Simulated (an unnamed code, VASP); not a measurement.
# Cross-check of TaC between VASP and the unnamed code, part 2 of 2

Aim: how closely do two programs agree when they are given the same cell, functional and k mesh? The structure shown is the end of the unnamed-code relaxation below.

VASP 6.6.1 and the unnamed code.

So far. Step 3 (VASP: single point, LDA, pair 1): The run ends at a pressure of 9.35 GPa.

## Step 7: VASP: single point, LDA, pair 2

Level of this step: LDA; plane waves and PAW (C, Ta_pv) (VASP).

The same cell, functional (in two slightly different forms), mesh and smearing now go to VASP, with its own data sets.

INCAR

```
SYSTEM = TaC
PREC = Accurate
ENCUT = 600
EDIFF = 1E-06
NELM = 120
ISMEAR = 1
SIGMA = 0.2
LREAL = .FALSE.
ALGO = Normal
GGA = PW92
NBANDS = 13
LASPH = .TRUE.
LORBIT = 11
LWAVE = .FALSE.
LCHARG = .FALSE.
ISIF = 2
GGA_COMPAT = .FALSE.
KPAR = 2
```

POSCAR

```
TaC
1.0
    0.0305718833      2.2204501858      2.2034108841
    2.2204501858      0.0305718833      2.2034108841
    2.2510220691      2.2510220691      0.0000000000
C Ta
1 1
Direct
    0.5000000000      0.5000000000      0.5000000000
    0.0000000000      0.0000000000      0.0000000000
```

KPOINTS

```
Automatic mesh
0
Gamma
16 16 16
0 0 0
```

PAW data sets: C and Ta_pv (LDA family, release 64).

The run is started by

```bash
> mpirun -np 2 vasp_std
```

Numbers of over 12 decimals in the logs are rounded to 6 here.

What it wrote:

```text
[banner, memory and clock lines left out]
running    2 mpi-ranks, on    1 nodes
[...]
[... a notice as in an earlier step ...]

 LDA part: xc-table for (Slater(with rela. corr.)+PW92), standard interpolation
 POSCAR, INCAR and KPOINTS ok, starting setup
[...]
entering main loop
       N       E                     dE             d eps       ncg     rms          rms(c)
DAV:   1     0.873511881543E+02    0.87351E+02   -0.86485E+03 16146   0.126E+03
DAV:   2    -0.246445363579E+02   -0.11200E+03   -0.10682E+03 19179   0.320E+02
DAV:   3    -0.277549919148E+02   -0.31105E+01   -0.30648E+01 20125   0.472E+01
DAV:   4    -0.277802523791E+02   -0.25260E-01   -0.25251E-01 17700   0.451E+00
[...]
DAV:  10    -0.242834366933E+02    0.29890E-04   -0.72336E-04 19684   0.323E-01    0.446E-02
DAV:  11    -0.242833842126E+02    0.52481E-04   -0.98148E-05 19351   0.854E-02    0.780E-03
DAV:  12    -0.242833848209E+02   -0.60827E-06   -0.99030E-06 18746   0.272E-02
   1 F= -.24283385E+02 E0= -.24284134E+02  d E =0.224744E-02
```

Hardware: 2 MPI ranks of Intel Xeon Platinum 8259CL at 2.50GHz (Skylake/Cascade Lake), shared host.

OUTCAR, selected parts (step 7):

```text
  Total       -0.5625377     -0.5625377      0.1760135     -0.7338249      0.0000000      0.0000000
  in kB      -41.4893884    -41.4893884     12.9816966    -54.1224952      0.0000000      0.0000000
  external PRESSURE =     -23.3323600 kB  Pullay stress =       0.0000000 kB

 POSITION                                       TOTAL-FORCE (eV/Angst)
 -----------------------------------------------------------------------------------
      2.25102      2.25102      2.20341         0.000000     -0.000000      0.000000
      0.00000      0.00000      0.00000        -0.000000      0.000000      0.000000
 -----------------------------------------------------------------------------------
    total drift:                                0.000000      0.000000      0.000000

  FREE ENERGIE OF THE ION-ELECTRON SYSTEM (eV)
  ---------------------------------------------------
  free  energy   TOTEN  =       -24.2833848209 eV

  energy  without entropy=      -24.2856322656  energy(sigma->0) =      -24.28413397

[... 1 part as in an earlier step ...]

[... 2 further parts left out ...]
[key lines of the parts left out:]
E-fermi :   8.4546
```

The run ends at a pressure of -2.33 GPa.

## Step 8: Comparison

What differs besides the data sets and the points named for the pairs above, as far as they apply: the data sets hold 17 valence electrons in the unnamed code (on its PAW soft_1 files) and 15 in VASP. Total energies have different zeros and are not compared.

Both answers:

```csv
quantity,unnamed code,VASP,difference
pressure (GPa),-3.61,-2.33,-1.28
```

## Step 9: unnamed code: relaxation, LDA

This run makes the geometry at which the two programs are then compared. The cell compared in this pair holds 21.83 Å³, against 21.72 Å³ for the pair before.

The structure compared here is the end of the unnamed-code relaxation.

input.yaml

```yaml
crystal:
  lattice:
    - [0.0416063052, 2.2314846077, 2.2034108841]
    - [2.2314846077, 0.0416063052, 2.2034108841]
    - [2.2730909129, 2.2730909129, 0.0]
  atoms:
    - { symbol: C, position: [0.5, 0.5, 0.5] }
    - { symbol: Ta, position: [0.0, 0.0, 0.0] }
  conventional_axes: [[0, 0, 1], [1, -1, 0], [1, 1, -1]]
kpoints:
  mp_grid: { grid: [16, 16, 16] }
hamiltonian:
  xc: lda
  pseudopotentials: { kind: paw, paw: { folder: soft_1 }, xc_functional: pbe }
scf:
  occupations: { method: methfessel_paxton, width: 0.2 }
output:
  forces: true
  stress: true
  eigenvalues: true
relax:
  adjacent_minimum: "off"
  f_tol: 0.001
  max_steps: 60
  cell: { stress_tol: 0.01, fix: [a, angles] }
```

The run is started by

```bash
> dft run input.yaml --threads 4 --pin off --max-ram 10240MiB --backend cpu --events-out ev --progress --plain --runs-dir out
```

What it wrote:

```text
[...]
Crystal: 2 atoms, lattice volume = 21.936 Å³
Basis set: ecut = 420 eV, 427 PW (Γ)
Bands: 13, of which v1, the nominal top of the filled ones, is band 9 counted from 1 (8 counted from 0)
Symmetry: 8 space group operations
[...]
k-points: 621 of 4096
[...]
k-point 620: bands = [... 5 lower, 15.1852, 15.3949, 17.8293, 18.3020, 22.4973, 23.9552, 23.9788, 26.8912]
--- Relaxed structure (5 steps of the walk, 5 accepted, 2 SCFs on fresh bases) ---
[...]
cell:  # Å, volume = 21.8319 Å³
    - [0.045771, 2.227320, 2.201299]
    - [2.227320, 0.045771, 2.201299]
    - [2.273091, 2.273091, -2.1954827040694936e-19]
  atoms:
    - { symbol: C, position: [0.500000, 0.500000, 0.500000] }
    - { symbol: Ta, position: [0, 0, 0] }
[key lines of the parts left out:]
SCF converged after 3 iterations
Free energy (F): -9927.701480 eV
Fermi energy:    19.797401 eV
P = ⅓ Tr σ = -5.2026 GPa (-52.026 kbar)
```

Elapsed: 18 s, on 4 threads of Arm Neoverse V1, shared host; peak memory 0.51 GiB.

## Step 10: VASP: single point, LDA, pair 3

The same cell, functional (in two slightly different forms), mesh and smearing now go to VASP, with its own data sets.

INCAR is that of step 7.

POSCAR

```
TaC
1.0
    0.0457705596      2.2273203533      2.2012990297
    2.2273203533      0.0457705596      2.2012990297
    2.2730909129      2.2730909129      0.0000000000
C Ta
1 1
Direct
    0.5000000000      0.5000000000      0.5000000000
    1.0000000000      1.0000000000      0.0000000000
```

KPOINTS is that of step 7.

The run is started by

```bash
> mpirun -np 2 vasp_std
```

What it wrote:

```text
[... set-up lines as in an earlier step ...]
 entering main loop
       N       E                     dE             d eps       ncg     rms          rms(c)
DAV:   1     0.862343507717E+02    0.86234E+02   -0.86652E+03 16146   0.126E+03
DAV:   2    -0.247113656192E+02   -0.11095E+03   -0.10606E+03 19369   0.317E+02
DAV:   3    -0.277411584566E+02   -0.30298E+01   -0.29916E+01 20037   0.466E+01
DAV:   4    -0.277652966893E+02   -0.24138E-01   -0.24119E-01 17762   0.441E+00
[...]
DAV:  10    -0.242668363496E+02    0.31639E-04   -0.74096E-04 19759   0.326E-01    0.457E-02
DAV:  11    -0.242667807321E+02    0.55618E-04   -0.11074E-04 19429   0.903E-02    0.745E-03
DAV:  12    -0.242667815156E+02   -0.78348E-06   -0.93862E-06 18511   0.270E-02
   1 F= -.24266782E+02 E0= -.24267295E+02  d E =0.154086E-02
```

From OUTCAR (step 10):

```text
  Total       -0.8955779     -0.8955779      0.1753255     -1.0628164      0.0000000      0.0000000
  in kB      -65.7238485    -65.7238485     12.8666251    -77.9969944      0.0000000      0.0000000
  external PRESSURE =     -39.5270239 kB  Pullay stress =       0.0000000 kB

 POSITION                                       TOTAL-FORCE (eV/Angst)
 -----------------------------------------------------------------------------------
      2.27309      2.27309      2.20130        -0.000000      0.000000      0.000000
      0.00000      0.00000      0.00000         0.000000     -0.000000      0.000000
 -----------------------------------------------------------------------------------
    total drift:                                0.000000      0.000000      0.000000

  FREE ENERGIE OF THE ION-ELECTRON SYSTEM (eV)
  ---------------------------------------------------
  free  energy   TOTEN  =       -24.2667815156 eV

  energy  without entropy=      -24.2683223745  energy(sigma->0) =      -24.26729514

[... 1 part as in an earlier step ...]

[... 2 further parts left out ...]
[key lines of the parts left out:]
E-fermi :   8.4046
```

The run ends at a pressure of -3.95 GPa.

## Step 11: Comparison

What differs besides the data sets and the points named for the pairs above, as far as they apply: the data sets hold 17 valence electrons in the unnamed code (on its PAW soft_1 files) and 15 in VASP. Total energies have different zeros and are not compared.

Both answers:

```csv
quantity,unnamed code,VASP,difference
pressure (GPa),-5.20,-3.95,-1.25
```

## Step 12: Outcome

| Item | Value |
| --- | --- |
| difference in pressure (single point, LDA, pair 1) | -1.4 GPa |
| difference in pressure (single point, LDA, pair 2) | -1.3 GPa |
| difference in pressure (single point, LDA, pair 3) | -1.2 GPa |

The difference in pressure is -1.4 GPa (single point, LDA, pair 1), beyond the 1 GPa picked in this series as the mark of a large difference. The data sets hold unlike numbers of valence electrons (17 in the unnamed code and 15 in VASP), so part of the differences may come from the potentials. Single point, LDA, pair 1, VASP with the data sets C and Ta_sv_GW: the difference in pressure goes from -1.4 to -0.76 GPa. What causes the difference of the single point, LDA, pair 2 pair stays open here. What causes the difference of the single point, LDA, pair 3 pair stays open here. 5 further pairs of this series are not shown here. Such differences can come from data sets, numerical settings and the points named under the comparisons, not from the functional's error against experiment.

[Lines on the potential files, build, host, timing and source positions are cut from VASP's logs without a mark.]

[Logs are printed without paths, hosts, clocks, repeated set-up lines and the standing remarks that a program may print on its own settings, such as how far it seeks lower states.]

[Hosts, paths, dates, database ids (printed as entryN), source tags and the programs' standing remarks are cut or masked in the printed files.]

[VASP runs that did not converge can be left out without a line of their own.]
